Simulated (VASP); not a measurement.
**BaSr3: single point with r2SCAN**

BaSr3:

```
CELL_PARAMETERS angstrom
0.00000 4.85309 4.85309
4.85309 0.00000 4.85309
4.85309 4.85309 0.00000
ATOMIC_POSITIONS crystal
Ba 0.00000 0.00000 0.00000
Sr 0.25000 0.25000 0.25000
Sr 0.75000 0.75000 0.75000
Sr 0.50000 0.50000 0.50000
```

```json
{
 "Program": "VASP 6.6.1",
 "Task": "single point",
 "Functional": "r2SCAN",
 "Potentials or basis": "VASP PAW PBE potentials, release 64 (Ba_sv, Sr_sv)",
 "Cutoff": "520 eV",
 "k mesh": "4 × 4 × 4",
 "Occupations": "fermi-dirac, width 0.05 eV",
 "Spin": "no spin polarisation",
 "Dipole correction": "no",
 "Further INCAR settings": "ALGO = Normal; EDIFF = 1e-06; NBANDS = 28"
}
```

```yaml
Pressure: 0.0 GPa
Band_gap_on_the_k_mesh: zero (band 20 reaches 1.82 eV, above the bottom of band 21 at 1.58 eV)
```

Levels at points of the mesh, in eV from the Fermi level:
| k point | band 16 | band 17 | band 18 | band 19 | band 20 | band 21 | band 22 | band 23 | band 24 | band 25 |
| --- | --- | --- | --- | --- | --- | --- | --- | --- | --- | --- |
| (0.00, 0.00, 0.00) | -14.60 | -3.58 | -0.25 | -0.25 | 0.19 | 0.19 | 0.19 | 0.68 | 0.68 | 0.68 |
| (0.50, 0.00, 0.00) | -14.60 | -2.08 | -2.01 | -0.05 | -0.05 | 0.44 | 0.44 | 0.78 | 0.82 | 1.15 |
| (0.50, 0.50, 0.00) | -14.60 | -1.72 | -1.60 | -1.08 | -0.65 | 0.39 | 0.39 | 1.12 | 1.29 | 1.29 |

Wall time 6.2 min on 1 thread of Intel(R) Xeon(R) 6975P-C (Granite Rapids), with other jobs on the host, peak memory 0.43 GiB.

Caveat: the PAW data sets were made with another functional, which shifts forces and pressure a little; spin-orbit coupling is left out, which moves the levels of the heavy elements.
